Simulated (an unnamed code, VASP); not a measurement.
## Rh (Rhodium) in two plane-wave programs

Aim: how closely do two programs agree when they are given the same cell, functional and k mesh?

Main program and level: unnamed code; plane waves, with VASP 6.6.1 beside it; relaxation of cell and atoms at r2SCAN with rVV10.

## Step 1: The structure

Symmetry: Fm-3m, No. 225, cubic system. Conventional cell: a = 3.803 Å, b = 3.803 Å, c = 3.803 Å, α = 90.00°, β = 90.00°, γ = 90.00°. Nearest to Rh lie 12 Rh at 2.69 Å.

Coordinates:

```
Rh
1.0
     0.00000    1.90155    1.90155
     1.90155    0.00000    1.90155
     1.90155    1.90155    0.00000
Rh
1
Direct
  0.00000 0.00000 0.00000
```

## Step 2: VASP: relaxation of cell and atoms, r2SCAN with rVV10

The relaxed volume is the usual yardstick between codes: its relative difference is about their pressure difference at one cell divided by the bulk modulus.

Lines of VASP's logs that name or quote its potential files are left out.

Contents of INCAR:

```
SYSTEM = Rh
PREC = Accurate
ENCUT = 450
EDIFF = 1E-06
NELM = 100
ISMEAR = 1
SIGMA = 0.1
LREAL = .FALSE.
ALGO = Normal
METAGGA = R2SCAN
LUSE_VDW = .TRUE.
IVDW_NL = 2
BPARAM = 11.95
CPARAM = 0.0093
LASPH = .TRUE.
LORBIT = 11
LWAVE = .FALSE.
LCHARG = .FALSE.
KPAR = 2
IBRION = 2
NSW = 50
ISIF = 3
EDIFFG = -0.01
```

Contents of POSCAR:

```
Rh
1.0
    0.0000000000      1.9015500000      1.9015500000
    1.9015500000      0.0000000000      1.9015500000
    1.9015500000      1.9015500000      0.0000000000
Rh
1
Direct
    0.0000000000      0.0000000000      0.0000000000
```

Contents of KPOINTS:

```
Automatic mesh
0
Gamma
12 12 12
0 0 0
```

Potentials, in the order of the species: Rh_pv (PBE family, release 64).

On the command line:

```
> mpirun -np 2 vasp_std
```

Numbers of over 12 decimals in the logs are rounded to 6 here.

The log of the run:

```text
[banner, memory and clock lines left out]
running    2 mpi-ranks, on    1 nodes
 distrk:  each k-point on    1 cores,    2 groups
 distr:  one band on    1 cores,    1 groups

 POSCAR found type information on POSCAR Rh
 POSCAR found :  1 types and       1 ions
|                                                                             |
|               ----> ADVICE to this user running VASP <----                  |
|                                                                             |
|     You have switched on vdW-DFT.                                           |
|     This routine was written and supplied by Jiri Klimes. We recommend      |
|     that you carefully read and cite the following publications:            |
|       J. Klimes, D.R. Bowler, A. Michelides                                 |
|          J. Phys.: Cond Matt. 22 022201 (2010)                              |
|       J. Klimes, D.R. Bowler, A. Michelides                                 |
|          Phys. Rev. B. 83, 195131 (2011)                                    |
|     and references therein.                                                 |
|                                                                             |

|                                                                             |
|               ----> ADVICE to this user running VASP <----                  |
|                                                                             |
|     You enforced a specific xc type in the INCAR file but a different       |
|     [... a line on the potential file left out ...]
|     I HOPE YOU KNOW WHAT YOU ARE DOING!                                     |
|                                                                             |

 LDA part: xc-table for (None), standard interpolation
 POSCAR, INCAR and KPOINTS ok, starting setup
 FFT: planning ... GRIDC
 FFT: planning ... GRID_SOFT
 FFT: planning ... GRID
 WAVECAR not read
 entering main loop
       N       E                     dE             d eps       ncg     rms          rms(c)
Total rVV10 correction in eV:      0.3197543    15.8182988
Total rVV10 correction in eV:      0.3197543    15.8182988
DAV:   1     0.901370426821E+02    0.90137E+02   -0.88362E+03  1587   0.135E+03
DAV:   2    -0.273037965476E+02   -0.11744E+03   -0.11236E+03  1641   0.378E+02
DAV:   3    -0.288596953495E+02   -0.15559E+01   -0.15423E+01  1848   0.493E+01
DAV:   4    -0.288692954111E+02   -0.96001E-02   -0.95980E-02  1817   0.403E+00
DAV:   5    -0.288694842242E+02   -0.18881E-03   -0.18881E-03  1863   0.474E-01    0.130E+01
Total rVV10 correction in eV:      0.2982037    15.8182995
Total rVV10 correction in eV:      0.2982037    15.8182995
DAV:   6    -0.238397496152E+02    0.50297E+01   -0.51911E+00  1653   0.352E+01    0.247E+00
Total rVV10 correction in eV:      0.2993975    15.8182995
Total rVV10 correction in eV:      0.2993975    15.8182995
DAV:   7    -0.238423749655E+02   -0.26254E-02   -0.78913E-02  1746   0.419E+00    0.167E+00
Total rVV10 correction in eV:      0.2973481    15.8182995
Total rVV10 correction in eV:      0.2973481    15.8182995
DAV:   8    -0.238412141785E+02    0.11608E-02   -0.65660E-03  1719   0.109E+00    0.335E-01
Total rVV10 correction in eV:      0.2965403    15.8182995
Total rVV10 correction in eV:      0.2965403    15.8182995
DAV:   9    -0.238412373781E+02   -0.23200E-04   -0.90777E-04  1845   0.407E-01    0.285E-02
Total rVV10 correction in eV:      0.2963805    15.8182995
Total rVV10 correction in eV:      0.2963805    15.8182995
DAV:  10    -0.238412814986E+02   -0.44121E-04   -0.17059E-04  1731   0.178E-01    0.373E-02
Total rVV10 correction in eV:      0.2964793    15.8182995
Total rVV10 correction in eV:      0.2964793    15.8182995
DAV:  11    -0.238412689781E+02    0.12521E-04   -0.16292E-05  1845   0.598E-02    0.112E-03
Total rVV10 correction in eV:      0.2964866    15.8182995
Total rVV10 correction in eV:      0.2964866    15.8182995
DAV:  12    -0.238412688167E+02    0.16137E-06   -0.27061E-07  1086   0.706E-03
Total rVV10 correction in eV:      0.2964822    15.8182995
Total rVV10 correction in eV:      0.2964822    15.8182995
Total rVV10 correction in eV:      0.2964838    15.8182995
Total rVV10 correction in eV:      0.2964838    15.8182995
   1 F= -.23841269E+02 E0= -.23841364E+02  d E =-.238413E+02
 curvature:   0.00 expect dE= 0.000E+00 dE for cont linesearch  0.000E+00
 trial: gam= 0.00000 g(F)=  0.206E-61 g(S)=  0.602E-02 ort = 0.000E+00 (trialstep = 0.100E+01)
 search vector abs. value=  0.602E-02
 bond charge predicted
       N       E                     dE             d eps       ncg     rms          rms(c)
Total rVV10 correction in eV:      0.2967234    15.8182995
Total rVV10 correction in eV:      0.2967234    15.8182995
DAV:   1    -0.240999201032E+02   -0.25865E+00   -0.40444E+00  1716   0.334E+01    0.391E+00
Total rVV10 correction in eV:      0.2884428    15.8182993
Total rVV10 correction in eV:      0.2884428    15.8182993
DAV:   2    -0.238359706877E+02    0.26395E+00   -0.61601E-01  1659   0.121E+01    0.597E-01
Total rVV10 correction in eV:      0.2885198    15.8182993
Total rVV10 correction in eV:      0.2885198    15.8182993
DAV:   3    -0.238351656402E+02    0.80505E-03   -0.11620E-02  1761   0.145E+00    0.341E-01
Total rVV10 correction in eV:      0.2896918    15.8182993
Total rVV10 correction in eV:      0.2896918    15.8182993
DAV:   4    -0.238360498367E+02   -0.88420E-03   -0.96853E-04  1725   0.404E-01    0.932E-02
Total rVV10 correction in eV:      0.2902007    15.8182993
Total rVV10 correction in eV:      0.2902007    15.8182993
DAV:   5    -0.238360981615E+02   -0.48325E-04   -0.32427E-04  1863   0.262E-01    0.233E-02
Total rVV10 correction in eV:      0.2902562    15.8182993
Total rVV10 correction in eV:      0.2902562    15.8182993
DAV:   6    -0.238360820605E+02    0.16101E-04   -0.66130E-06  1701   0.308E-02    0.220E-03
Total rVV10 correction in eV:      0.2902684    15.8182993
Total rVV10 correction in eV:      0.2902684    15.8182993
DAV:   7    -0.238360815447E+02    0.51577E-06   -0.13367E-07  1227   0.493E-03
Total rVV10 correction in eV:      0.2902668    15.8182993
Total rVV10 correction in eV:      0.2902668    15.8182993
Total rVV10 correction in eV:      0.2902660    15.8182993
Total rVV10 correction in eV:      0.2902660    15.8182993
   2 F= -.23836082E+02 E0= -.23836106E+02  d E =0.518727E-02
 trial-energy change:    0.005187  1 .order    0.005359   -0.006023    0.016741
 step:   0.2736(harm=  0.2646)  dis= 0.00000  next Energy=   -23.842096 (dE=-0.827E-03)
 bond charge predicted
       N       E                     dE             d eps       ncg     rms          rms(c)
Total rVV10 correction in eV:      0.2900949    15.8182993
Total rVV10 correction in eV:      0.2900949    15.8182993
DAV:   1    -0.239880316076E+02   -0.15195E+00   -0.22127E+00  1671   0.249E+01    0.263E+00
Total rVV10 correction in eV:      0.2965606    15.8182996
Total rVV10 correction in eV:      0.2965606    15.8182996
DAV:   2    -0.238407101459E+02    0.14732E+00   -0.36661E-01  1653   0.909E+00    0.547E-01
Total rVV10 correction in eV:      0.2961623    15.8182996
Total rVV10 correction in eV:      0.2961623    15.8182996
DAV:   3    -0.238414029766E+02   -0.69283E-03   -0.37703E-03  1752   0.769E-01    0.336E-01
Total rVV10 correction in eV:      0.2951303    15.8182996
Total rVV10 correction in eV:      0.2951303    15.8182996
DAV:   4    -0.238420918024E+02   -0.68883E-03   -0.55019E-04  1737   0.306E-01    0.538E-02
Total rVV10 correction in eV:      0.2949296    15.8182996
Total rVV10 correction in eV:      0.2949296    15.8182996
DAV:   5    -0.238420881289E+02    0.36735E-05   -0.83108E-05  1815   0.131E-01    0.232E-02
Total rVV10 correction in eV:      0.2947896    15.8182996
Total rVV10 correction in eV:      0.2947896    15.8182996
DAV:   6    -0.238420954362E+02   -0.73073E-05   -0.20397E-05  1779   0.626E-02    0.895E-03
Total rVV10 correction in eV:      0.2947891    15.8182996
Total rVV10 correction in eV:      0.2947891    15.8182996
DAV:   7    -0.238420973437E+02   -0.19075E-05   -0.63131E-07  1091   0.127E-02    0.138E-03
Total rVV10 correction in eV:      0.2947890    15.8182996
Total rVV10 correction in eV:      0.2947890    15.8182996
DAV:   8    -0.238420973395E+02    0.42000E-08   -0.38977E-08   879   0.311E-03
Total rVV10 correction in eV:      0.2947905    15.8182996
Total rVV10 correction in eV:      0.2947905    15.8182996
Total rVV10 correction in eV:      0.2947903    15.8182996
Total rVV10 correction in eV:      0.2947903    15.8182996
   3 F= -.23842097E+02 E0= -.23842172E+02  d E =-.828523E-03
 curvature:  -0.13 expect dE=-0.859E-08 dE for cont linesearch -0.859E-08
 trial: gam= 0.00000 g(F)=  0.510E-61 g(S)=  0.649E-07 ort =-0.198E-04 (trialstep = 0.855E+00)
 search vector abs. value=  0.650E-07
 reached required accuracy - stopping structural energy minimisation
```

From OUTCAR (step 2):

```text
ion  position               nearest neighbor table
   1  0.000  0.000  0.000-

  LATTYP: Found a face centered cubic cell.
 ALAT       =     3.8031000000

 Subroutine GETGRP returns: Found 48 space group operations
 (whereof 48 operations were pure point group operations)

The static configuration has the point symmetry O_h .

 Found     72 irreducible k-points:

   k-points           NKPTS =     72   k-points in BZ     NKDIM =     72   number of bands    NBANDS=     11

   dimension x,y,z NGX =    20 NGY =   20 NGZ =   20
   dimension x,y,z NGXF=    40 NGYF=   40 NGZF=   40

   ENCUT  =  450.0 eV  33.07 Ry    5.75 a.u.   4.65  4.65  4.65*2*pi/ulx,y,z

   NELECT =      15.0000    total number of electrons

 k-points in reciprocal lattice and weights: Automatic mesh
   0.00000000  0.00000000  0.00000000       0.001
   0.08333333  0.00000000  0.00000000       0.005
   0.16666667  0.00000000  0.00000000       0.005
   0.25000000  0.00000000  0.00000000       0.005
   0.33333333  0.00000000  0.00000000       0.005
   0.41666667  0.00000000  0.00000000       0.005
   0.50000000  0.00000000  0.00000000       0.002
   0.08333333  0.08333333  0.00000000       0.003
   0.16666667  0.08333333  0.00000000       0.014
[...]
-0.33333333  0.50000000  0.16666667       0.007
  -0.25000000  0.50000000  0.25000000       0.003

 average (electrostatic) potential at core
       1 -75.8189

 E-fermi :  11.9037

 k-point     1 :       0.0000    0.0000    0.0000
  band No.  band energies     occupation
    ...
      5       8.6412      2.00000
      6       8.6412      2.00000
      7       8.6412      2.00000
      8      10.7724      2.00000
      9      10.7724      2.00000
     10      28.5613      0.00000
     11      29.1748      0.00000

 k-point     2 :       0.0833    0.0000    0.0000
  band No.  band energies     occupation
    ...
      5       8.5156      2.00000
      6       8.7525      2.00000
      7       8.7525      2.00000
      8      10.7134      2.00000
      9      10.7134      2.00000
     10      28.9745      0.00000
     11      29.1747      0.00000

 k-point     3 :       0.1667    0.0000    0.0000
  band No.  band energies     occupation
    ...
      5       8.2961      2.00000
      6       8.9740      2.00000
      7       8.9740      2.00000
      8      10.6684      2.00000
      9      10.6684      2.00000
     10      29.1747      0.00000
     11      29.8317      0.00000

  Total        0.0006699      0.0006699      0.0006699      0.0000000      0.0000000      0.0000000
  in kB        0.0786795      0.0786795      0.0786795      0.0000000      0.0000000      0.0000000
  external PRESSURE =       0.0786795 kB  Pullay stress =       0.0000000 kB

  energy-cutoff  :      450.00
  volume of cell :       13.64
      direct lattice vectors                 reciprocal lattice vectors
     0.000000000  1.896430034  1.896430034    -0.263653281  0.263653281  0.263653281
     1.896430034 -0.000000000  1.896430034     0.263653281 -0.263653281  0.263653281
     1.896430034  1.896430034  0.000000000     0.263653281  0.263653281 -0.263653281

 POSITION                                       TOTAL-FORCE (eV/Angst)
 -----------------------------------------------------------------------------------
      0.00000     -0.00000      0.00000        -0.000000     -0.000000     -0.000000
 -----------------------------------------------------------------------------------
    total drift:                               -0.000000     -0.000000     -0.000000

  FREE ENERGIE OF THE ION-ELECTRON SYSTEM (eV)
  ---------------------------------------------------
  free  energy   TOTEN  =       -23.8420973395 eV

  energy  without entropy=      -23.8423221904  energy(sigma->0) =      -23.84217229

 reached required accuracy - stopping structural energy minimisation

 total charge
# of ion       s       p       d       tot
------------------------------------------
    1        0.434   6.308   7.085  13.827

[... 3 further parts left out ...]
```

This run has no spin polarisation. Its electron count is odd, so without a moment it is a metal by construction.

(Continued in part 2 of 2.)

[Lines on the potential files, build, host, timing and source positions are cut from VASP's logs without a mark.]

[Logs are printed without paths, hosts, clocks, repeated set-up lines and the standing remarks that a program may print on its own settings, such as how far it seeks lower states.]

[Hosts, paths, dates, database ids (printed as entryN), source tags and the programs' standing remarks are cut or masked in the printed files.]
